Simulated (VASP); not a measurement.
# CdF2: optical spectrum, part 2 of 2

What does the band structure of CdF2 give for its optical response? The cell is of the fluorite type, one of the forms listed for this formula. The start is a cell from a database of measured crystal structures.

VASP 6.6.1; PBE; plane waves and PAW (Cd, F).

So far, gap on the k-mesh (eV): step 2 (ground state) 3.13; step 3 (spectrum) 3.08.

### 4. Static response with local fields

Perturbation theory (LEPSILON) gives the dielectric tensor with local fields, and the Born charges.

Contents of INCAR:

```
SYSTEM = CdF2
PREC = Accurate
ENCUT = 520
EDIFF = 1E-08
NELM = 100
ISMEAR = 0
SIGMA = 0.01
LREAL = .FALSE.
ALGO = Normal
GGA = PE
NBANDS = 19
LWAVE = .FALSE.
LCHARG = .FALSE.
KPAR = 4
LEPSILON = .TRUE.
```

Contents of POSCAR:

```
CdF2
1.0
    0.0000000000      2.6940000000      2.6940000000
    2.6940000000      0.0000000000      2.6940000000
    2.6940000000      2.6940000000      0.0000000000
Cd F
1 2
Direct
    0.0000000000      0.0000000000      0.0000000000
    0.7500000000      0.7500000000      0.7500000000
    0.2500000000      0.2500000000      0.2500000000
```

Contents of KPOINTS:

```
Automatic mesh
0
Gamma
10 10 10
0 0 0
```

Potentials, in the order of the species: Cd and F (PBE family, release 64).

Run with:

```bash
$ mpirun -np 4 vasp_std
```

The log of the run:

```text
[... set-up lines as in an earlier step ...]
 entering main loop
       N       E                     dE             d eps       ncg     rms          rms(c)
DAV:   1     0.202361715456E+03    0.20236E+03   -0.15642E+04  1850   0.139E+03
DAV:   2    -0.361077850893E+01   -0.20597E+03   -0.19897E+03  1967   0.360E+02
DAV:   3    -0.125247151714E+02   -0.89139E+01   -0.88892E+01  1983   0.815E+01
DAV:   4    -0.125661121917E+02   -0.41397E-01   -0.41395E-01  1927   0.571E+00
DAV:   5    -0.125662618576E+02   -0.14967E-03   -0.14967E-03  1951   0.312E-01    0.103E+01
DAV:   6    -0.108277912077E+02    0.17385E+01   -0.43259E+00  2231   0.393E+01    0.741E+00
DAV:   7    -0.108742811080E+02   -0.46490E-01   -0.89992E-01  1807   0.896E+00    0.427E+00
DAV:   8    -0.108677203975E+02    0.65607E-02   -0.14477E-01  1810   0.368E+00    0.717E-01
DAV:   9    -0.108586065203E+02    0.91139E-02   -0.36864E-02  2103   0.242E+00    0.875E-02
DAV:  10    -0.108591867413E+02   -0.58022E-03   -0.30749E-03  1849   0.636E-01    0.121E-01
DAV:  11    -0.108592826016E+02   -0.95860E-04   -0.13966E-04  1900   0.128E-01    0.384E-02
DAV:  12    -0.108593059668E+02   -0.23365E-04   -0.44640E-05  1834   0.598E-02    0.186E-02
DAV:  13    -0.108593079365E+02   -0.19697E-05   -0.74793E-06  1867   0.228E-02    0.328E-03
DAV:  14    -0.108593077024E+02    0.23410E-06   -0.57653E-07  1915   0.970E-03    0.968E-04
DAV:  15    -0.108593077362E+02   -0.33804E-07   -0.77497E-08  1924   0.265E-03    0.346E-04
DAV:  16    -0.108593077412E+02   -0.49754E-08   -0.19071E-09  1515   0.464E-04
   1 F= -.10859308E+02 E0= -.10859308E+02  d E =-.717378E-98
 Linear response reoptimize wavefunctions to high precision
DAV:   1    -0.108593077454E+02   -0.41405E-08   -0.13073E-10  1034   0.175E-04
DAV:   2    -0.108593077454E+02   -0.28194E-10   -0.62818E-12   956   0.328E-05
 Linear response G [H, r] |phi>, progress :
  Direction:   1
       N       E                     dE             d eps       ncg     rms
RMM:   1    -0.106814815053E+03   -0.10681E+03    0.49627E+01  3472   0.881E+01
RMM:   2    -0.105697600249E+03    0.11172E+01   -0.36795E+00  2814   0.169E+01
RMM:   3    -0.105702500988E+03   -0.49007E-02   -0.14012E-02  3026   0.101E+00
RMM:   4    -0.105702543974E+03   -0.42986E-04   -0.84665E-05  3213   0.710E-02
RMM:   5    -0.105702544269E+03   -0.29544E-06    0.15775E-06  3302   0.617E-03
RMM:   6    -0.105702544354E+03   -0.85033E-07    0.14033E-06  3299   0.828E-04
RMM:   7    -0.105702544419E+03   -0.64825E-07   -0.35114E-05  2317   0.344E-04
RMM:   8    -0.105702544450E+03   -0.30736E-07   -0.35721E-05  1983   0.313E-04
RMM:   9    -0.105702544439E+03    0.10116E-07   -0.45375E-05  2001   0.312E-04
RMM:  10    -0.105702544450E+03   -0.10085E-07   -0.31344E-05  1960   0.310E-04
RMM:  11    -0.105702544435E+03    0.14504E-07   -0.46025E-05  1921   0.312E-04
 Linear response G [H, r] |phi>, progress :
  Direction:   2
       N       E                     dE             d eps       ncg     rms
RMM:   1    -0.106114614941E+03   -0.10611E+03    0.42626E+01  3422   0.864E+01
RMM:   2    -0.104324679748E+03    0.17899E+01   -0.33643E+00  2802   0.162E+01
RMM:   3    -0.104329885592E+03   -0.52058E-02   -0.12573E-02  3003   0.960E-01
RMM:   4    -0.104329933284E+03   -0.47692E-04   -0.71963E-05  3172   0.669E-02
RMM:   5    -0.104329933898E+03   -0.61342E-06    0.27270E-07  3267   0.577E-03
RMM:   6    -0.104329933914E+03   -0.16679E-07    0.78692E-07  3245   0.709E-04
RMM:   7    -0.104329933953E+03   -0.39129E-07    0.10766E-06  2276   0.252E-04
RMM:   8    -0.104329933956E+03   -0.25426E-08    0.56368E-06  1961   0.229E-04
RMM:   9    -0.104329933942E+03    0.14047E-07    0.16152E-05  1959   0.224E-04
RMM:  10    -0.104329933963E+03   -0.20961E-07    0.18891E-05  1928   0.227E-04
RMM:  11    -0.104329933948E+03    0.14436E-07    0.21552E-05  1898   0.223E-04
 Linear response G [H, r] |phi>, progress :
  Direction:   3
       N       E                     dE             d eps       ncg     rms
RMM:   1    -0.102421456347E+03   -0.10242E+03    0.10166E+02  3436   0.893E+01
RMM:   2    -0.102623202198E+03   -0.20175E+00   -0.37991E+00  2736   0.168E+01
RMM:   3    -0.102628744291E+03   -0.55421E-02   -0.14449E-02  3035   0.992E-01
RMM:   4    -0.102628766203E+03   -0.21912E-04   -0.85727E-05  3130   0.683E-02
RMM:   5    -0.102628766134E+03    0.68798E-07    0.60700E-07  3171   0.614E-03
RMM:   6    -0.102628766096E+03    0.38328E-07    0.18245E-06  3110   0.754E-04
RMM:   7    -0.102628766280E+03   -0.18446E-06    0.59324E-07  2139   0.239E-04
RMM:   8    -0.102628766281E+03   -0.11011E-08    0.28470E-04  1797   0.192E-04
RMM:   9    -0.102628766256E+03    0.25049E-07    0.24229E-04  1737   0.193E-04
RMM:  10    -0.102628766266E+03   -0.10092E-07    0.24180E-04  1681   0.189E-04
RMM:  11    -0.102628766266E+03    0.76795E-10    0.26363E-04  1654   0.192E-04
 Linear response to external field (no local field effect), progress :
  Direction:   1
       N       E                     dE             d eps       ncg     rms          rms(c)
RMM:   1    -0.217303268554E+00   -0.21730E+00   -0.70605E-01  3478   0.255E+00
RMM:   2    -0.225658121469E+00   -0.83549E-02   -0.37065E-03  2762   0.424E-01
RMM:   3    -0.225671772313E+00   -0.13651E-04   -0.17270E-05  2931   0.302E-02
RMM:   4    -0.225671874469E+00   -0.10216E-06   -0.11597E-07  2947   0.227E-03
RMM:   5    -0.225671874925E+00   -0.45571E-09   -0.12242E-09  2520   0.203E-04
 change of polarisation eV/A/(eV/A) component  1 :     0.451     0.053     0.035
 dielectric tensor                  component  1 :     3.089     0.246     0.160
 Linear response to external field (no local field effect), progress :
  Direction:   2
       N       E                     dE             d eps       ncg     rms          rms(c)
RMM:   1    -0.199156267379E+00   -0.19916E+00   -0.61073E-01  3489   0.251E+00
RMM:   2    -0.206320099186E+00   -0.71638E-02   -0.31069E-03  2748   0.379E-01
RMM:   3    -0.206330671444E+00   -0.10572E-04   -0.14128E-05  2916   0.273E-02
RMM:   4    -0.206330736942E+00   -0.65499E-07   -0.93169E-08  2933   0.203E-03
RMM:   5    -0.206330737148E+00   -0.20571E-09   -0.91588E-10  2459   0.179E-04
 change of polarisation eV/A/(eV/A) component  2 :     0.053     0.413    -0.049
 dielectric tensor                  component  2 :     0.246     2.910    -0.227
 Linear response to external field (no local field effect), progress :
  Direction:   3
       N       E                     dE             d eps       ncg     rms          rms(c)
RMM:   1    -0.165765854074E+00   -0.16577E+00   -0.44910E-01  3340   0.234E+00
RMM:   2    -0.171568472696E+00   -0.58026E-02   -0.31112E-03  2767   0.390E-01
RMM:   3    -0.171581721652E+00   -0.13249E-04   -0.17544E-05  2894   0.290E-02
RMM:   4    -0.171581826385E+00   -0.10473E-06   -0.11637E-07  2932   0.214E-03
RMM:   5    -0.171581827058E+00   -0.67229E-09   -0.14460E-09  2326   0.196E-04
 change of polarisation eV/A/(eV/A) component  3 :     0.035    -0.049     0.343
 dielectric tensor                  component  3 :     0.160    -0.227     2.588
 Linear response to external field, progress :
  Direction:   1
       N       E                     dE             d eps       ncg     rms          rms(c)
RMM:   1    -0.194155395518E+00   -0.19416E+00   -0.58943E-01  7386   0.246E+00
RMM:   2    -0.201181767779E+00   -0.70264E-02   -0.32773E-03  5960   0.396E-01    0.683E-01
RMM:   3    -0.198029919889E+00    0.31518E-02   -0.22237E-03  5632   0.369E-01    0.389E-01
RMM:   4    -0.204745582428E+00   -0.67157E-02   -0.37968E-03  5767   0.497E-01    0.536E-02
RMM:   5    -0.206305465074E+00   -0.15599E-02   -0.12320E-04  5982   0.946E-02    0.844E-03
RMM:   6    -0.206434353476E+00   -0.12889E-03   -0.18287E-06  5955   0.105E-02    0.376E-03
RMM:   7    -0.206516239126E+00   -0.81886E-04   -0.78152E-07  5898   0.629E-03    0.475E-04
RMM:   8    -0.206519475075E+00   -0.32359E-05   -0.17622E-08  5953   0.117E-03    0.309E-04
RMM:   9    -0.206517161117E+00    0.23140E-05   -0.66687E-09  5778   0.479E-04    0.337E-05
RMM:  10    -0.206517024472E+00    0.13664E-06    0.19701E-10  4315   0.893E-05    0.177E-05
RMM:  11    -0.206516828746E+00    0.19573E-06   -0.44337E-11  2701   0.444E-05    0.523E-06
 change of polarisation eV/A/(eV/A) component  1 :     0.389     0.033     0.014
 dielectric tensor                  component  1 :     2.799     0.153     0.063
 Linear response to external field, progress :
  Direction:   2
       N       E                     dE             d eps       ncg     rms          rms(c)
RMM:   1    -0.194027906910E+00   -0.19403E+00   -0.58815E-01  7405   0.247E+00
RMM:   2    -0.201182255455E+00   -0.71543E-02   -0.33317E-03  5966   0.398E-01    0.683E-01
RMM:   3    -0.198030258764E+00    0.31520E-02   -0.22237E-03  5646   0.369E-01    0.389E-01
RMM:   4    -0.204745512485E+00   -0.67153E-02   -0.37946E-03  5778   0.497E-01    0.536E-02
RMM:   5    -0.206304940900E+00   -0.15594E-02   -0.12317E-04  5997   0.946E-02    0.844E-03
RMM:   6    -0.206434625343E+00   -0.12968E-03   -0.17835E-06  5968   0.106E-02    0.376E-03
RMM:   7    -0.206516258264E+00   -0.81633E-04   -0.80261E-07  5912   0.629E-03    0.475E-04
RMM:   8    -0.206519461871E+00   -0.32036E-05   -0.10986E-08  5973   0.114E-03    0.304E-04
RMM:   9    -0.206517261048E+00    0.22008E-05   -0.10298E-08  5783   0.479E-04    0.334E-05
RMM:  10    -0.206517080188E+00    0.18086E-06    0.63875E-10  4266   0.879E-05    0.193E-05
RMM:  11    -0.206516890699E+00    0.18949E-06   -0.45301E-11  2961   0.506E-05    0.509E-06
 change of polarisation eV/A/(eV/A) component  2 :     0.020     0.389    -0.009
 dielectric tensor                  component  2 :     0.090     2.799    -0.044
 Linear response to external field, progress :
  Direction:   3
       N       E                     dE             d eps       ncg     rms          rms(c)
RMM:   1    -0.194042120109E+00   -0.19404E+00   -0.58829E-01  7409   0.247E+00
RMM:   2    -0.201182802929E+00   -0.71407E-02   -0.33254E-03  5966   0.398E-01    0.683E-01
RMM:   3    -0.198030316012E+00    0.31525E-02   -0.22235E-03  5647   0.369E-01    0.389E-01
RMM:   4    -0.204745575757E+00   -0.67153E-02   -0.37948E-03  5779   0.497E-01    0.536E-02
RMM:   5    -0.206304711110E+00   -0.15591E-02   -0.12324E-04  5997   0.946E-02    0.844E-03
RMM:   6    -0.206434737989E+00   -0.13003E-03   -0.17787E-06  5970   0.105E-02    0.376E-03
RMM:   7    -0.206516271508E+00   -0.81534E-04   -0.80159E-07  5906   0.628E-03    0.475E-04
RMM:   8    -0.206519455387E+00   -0.31839E-05   -0.10948E-08  5975   0.114E-03    0.304E-04
RMM:   9    -0.206517258134E+00    0.21973E-05   -0.10208E-08  5784   0.479E-04    0.334E-05
RMM:  10    -0.206517080653E+00    0.17748E-06    0.84735E-10  4263   0.878E-05    0.193E-05
RMM:  11    -0.206516891148E+00    0.18951E-06   -0.15277E-12  2934   0.506E-05    0.510E-06
 change of polarisation eV/A/(eV/A) component  3 :    -0.002     0.010     0.389
 dielectric tensor                  component  3 :    -0.010     0.044     2.799
 Born effective charges drift removed
```

It took 1.8 min on 4 MPI ranks of AMD EPYC 7R43, shared host; peak memory 1.2 GiB.

OUTCAR, selected parts (step 4):

```text
The static configuration has the point symmetry O_h .

 Found     47 irreducible k-points:

   k-points           NKPTS =     47   k-points in BZ     NKDIM =     47   number of bands    NBANDS=     19

   NELECT =      26.0000    total number of electrons

  Total        1.5112423      1.5112423      1.5112423      0.0000000      0.0000000      0.0000000
  in kB       61.9187128     61.9187128     61.9187128      0.0000000      0.0000000      0.0000000
  external PRESSURE =      61.9187128 kB  Pullay stress =       0.0000000 kB

 POSITION                                       TOTAL-FORCE (eV/Angst)
 -----------------------------------------------------------------------------------
      0.00000      0.00000      0.00000        -0.000000     -0.000000     -0.000000
      4.04100      4.04100      4.04100        -0.000000      0.000000     -0.000000
      1.34700      1.34700      1.34700         0.000000     -0.000000      0.000000
 -----------------------------------------------------------------------------------
    total drift:                                0.000000      0.000000      0.000000

 MACROSCOPIC STATIC DIELECTRIC TENSOR (including local field effects in DFT)
 ------------------------------------------------------
           2.798674     0.000000     0.000000
          -0.000000     2.798674     0.000000
          -0.000000    -0.000000     2.798674
 ------------------------------------------------------

 PIEZOELECTRIC TENSOR (including local field effects)  for field in x, y, z        (C/m^2)
          XX          YY          ZZ          XY          YZ          ZX
  --------------------------------------------------------------------------------
  x     0.00000     0.00000     0.00000     0.00000     0.00000     0.00000
  y     0.00000     0.00000     0.00000     0.00000     0.00000     0.00000
  z     0.00000     0.00000     0.00000     0.00000     0.00000     0.00000

 BORN EFFECTIVE CHARGES (including local field effects) (in |e|, cummulative output)
 ---------------------------------------------------------------------------------
 ion    1
    1     2.43478     0.00000     0.00000
    2     0.00000     2.43478     0.00000
    3     0.00000     0.00000     2.43478
 ion    2
    1    -1.21739     0.00000     0.00000
    2     0.00000    -1.21739     0.00000
    3     0.00000     0.00000    -1.21739
 ion    3
    1    -1.21739     0.00000     0.00000
    2     0.00000    -1.21739     0.00000
    3     0.00000     0.00000    -1.21739

[... 7 parts as in an earlier step ...]

[... 1 further part left out ...]
```

Energies printed during the response cycles are not total energies of the cell.

Numbers from this step:

| Property | Result |
| --- | --- |
| Fermi energy | -1.172 eV |
| pressure | 6.192 GPa |

Electronic dielectric tensor with local fields:

```
2.80 0.00 0.00
0.00 2.80 0.00
0.00 0.00 2.80
```

Born effective charge (e), principal values of the symmetric part by kind of site:

| atom | atoms with these values | low | middle | high | mean |
| --- | --- | --- | --- | --- | --- |
| Cd1 | 1 | 2.43 | 2.43 | 2.43 | 2.43 |
| F2 | 2 | -1.22 | -1.22 | -1.22 | -1.22 |

In full for Cd1:

```
2.43 0.00 0.00
0.00 2.43 0.00
0.00 0.00 2.43
```

The mean electronic (clamped-ion) dielectric constant is 2.80.

### 5. Spectrum, one more run, k-mesh 3×3×3

This run repeats the step with a slip in the input.

Contents of INCAR:

```
SYSTEM = CdF2
PREC = Accurate
ENCUT = 520
EDIFF = 1E-07
NELM = 100
ISMEAR = 0
SIGMA = 0.05
LREAL = .FALSE.
ALGO = Normal
GGA = PE
NBANDS = 32
LWAVE = .FALSE.
LCHARG = .FALSE.
KPAR = 2
LOPTICS = .TRUE.
NEDOS = 2000
CSHIFT = 0.2
```

POSCAR is that of step 4.

Contents of KPOINTS:

```
Automatic mesh
0
Gamma
3 3 3
0 0 0
```

Run with:

```bash
$ mpirun -np 4 vasp_std
```

The log of the run:

```text
[banner, memory and clock lines left out]
running    4 mpi-ranks, on    1 nodes
 distrk:  each k-point on    2 cores,    2 groups
 distr:  one band on    1 cores,    2 groups

 POSCAR found type information on POSCAR CdF
 POSCAR found :  2 types and       3 ions
 LDA part: xc-table for (Slater+PW92), standard interpolation
 POSCAR, INCAR and KPOINTS ok, starting setup
 FFT: planning ... GRIDC
 FFT: planning ... GRID_SOFT
 FFT: planning ... GRID
 WAVECAR not read
 entering main loop
       N       E                     dE             d eps       ncg     rms          rms(c)
DAV:   1     0.209907866194E+03    0.20991E+03   -0.14411E+04   264   0.849E+02
DAV:   2    -0.332572180766E+01   -0.21323E+03   -0.19824E+03   288   0.251E+02
DAV:   3    -0.125278744993E+02   -0.92022E+01   -0.91663E+01   312   0.565E+01
DAV:   4    -0.125637832167E+02   -0.35909E-01   -0.35907E-01   304   0.371E+00
DAV:   5    -0.125638892936E+02   -0.10608E-03   -0.10608E-03   312   0.172E-01    0.103E+01
DAV:   6    -0.108170764235E+02    0.17468E+01   -0.17263E+00   296   0.229E+01    0.793E+00
DAV:   7    -0.108691800667E+02   -0.52104E-01   -0.89073E-01   312   0.517E+00    0.413E+00
DAV:   8    -0.108575502288E+02    0.11630E-01   -0.90521E-02   288   0.203E+00    0.751E-01
DAV:   9    -0.108508910730E+02    0.66592E-02   -0.15102E-02   304   0.138E+00    0.949E-02
DAV:  10    -0.108514130092E+02   -0.52194E-03   -0.22383E-03   296   0.380E-01    0.135E-01
DAV:  11    -0.108515035379E+02   -0.90529E-04   -0.12534E-04   296   0.852E-02    0.353E-02
DAV:  12    -0.108515208800E+02   -0.17342E-04   -0.31930E-05   304   0.339E-02    0.162E-02
DAV:  13    -0.108515219419E+02   -0.10619E-05   -0.95363E-07   296   0.835E-03    0.370E-03
DAV:  14    -0.108515218203E+02    0.12159E-06   -0.37984E-07   296   0.726E-03    0.925E-04
DAV:  15    -0.108515218231E+02   -0.28558E-08   -0.28743E-08   272   0.134E-03
   1 F= -.10851522E+02 E0= -.10851522E+02  d E =-.107116E-11
 optical routines
 imaginary and real dielectric function
 recalculating local potential from charge density
 direction            1
 direction            2
 direction            3
```

Wall time 3.2 s (4 MPI ranks); peak memory 0.41 GiB.

From OUTCAR (step 5):

```text
   k-points           NKPTS =      4   k-points in BZ     NKDIM =      4   number of bands    NBANDS=     32

   NELECT =      26.0000    total number of electrons

 E-fermi :  -1.2665

 k-point     1 :       0.0000    0.0000    0.0000
  band No.  band energies     occupation
    ...
      9      -2.2747      2.00000
     10      -2.2747      2.00000
     11      -1.8052      2.00000
     12      -1.8052      2.00000
     13      -1.8052      2.00000
     14       1.7587      0.00000
     15      11.3933      0.00000
     16      11.3933      0.00000
     17      11.3934      0.00000
     18      16.3319      0.00000
    ...

  Total        1.5184659      1.5184659      1.5184659     -0.0000000      0.0000000     -0.0000000
  in kB       62.2146758     62.2146758     62.2146758     -0.0000000      0.0000000     -0.0000000
  external PRESSURE =      62.2146758 kB  Pullay stress =       0.0000000 kB

 POSITION                                       TOTAL-FORCE (eV/Angst)
 -----------------------------------------------------------------------------------
      0.00000      0.00000      0.00000        -0.000000     -0.000000      0.000000
      4.04100      4.04100      4.04100         0.000000      0.000000      0.000000
      1.34700      1.34700      1.34700        -0.000000     -0.000000     -0.000000
 -----------------------------------------------------------------------------------
    total drift:                                0.000000      0.000000      0.000000

  FREE ENERGIE OF THE ION-ELECTRON SYSTEM (eV)
  ---------------------------------------------------
  free  energy   TOTEN  =       -10.8515218231 eV

  energy  without entropy=      -10.8515218231  energy(sigma->0) =      -10.85152182

 plasma frequency squared (from intraband transitions) (eV^2)
  --------------------------------------------------------------------------------------
       0.000       0.000       0.000
      -0.000       0.000      -0.000
       0.000       0.000       0.000

[... 6 parts as in an earlier step ...]

[... 7 further parts left out ...]
```

The run converged, but on settings that are not sound, so its numbers are not to be trusted.

Against the sound run on this cell (spectrum) the energy at zero smearing moves by +2.6 meV an atom and the pressure by +0.03 GPa.

The fault in the input: mesh far too coarse. 

### 6. What came out

| Item | Value |
| --- | --- |
| PBE, independent particles | eps xx at zero frequency 2.72, centre of weight of eps2 xx, over the range kept, at 13.69 eV, mesh 10×10×10 |
| PBE, with local fields | eps 2.80, 2.80, 2.80 |

**Reading.** Local fields, and the bands above those summed, take the mean static value from 2.72 to 2.80. Excitons and quasiparticle shifts are absent, so the onset can't be set against measurement and its shape can differ. Spin-orbit coupling is left out; with Cd in the cell it can split or shift band edges, by an amount that depends on which atoms form them and isn't tested here. The given cell is kept, although it stands at +6.2 GPa at PBE and ENCUT = 520 eV, which holds the mismatch of the given cell with this functional and any basis-set error. The run with mesh far too coarse isn't used: the spectrum breaks into single lines.

[Lines on the potential files, build, host, timing and source positions are cut from VASP's logs without a mark.]

[Logs are printed without paths, hosts, clocks, repeated set-up lines and the standing remarks that a program may print on its own settings, such as how far it seeks lower states.]

[Hosts, paths, dates, database ids (printed as entryN), source tags and the programs' standing remarks are cut or masked in the printed files.]
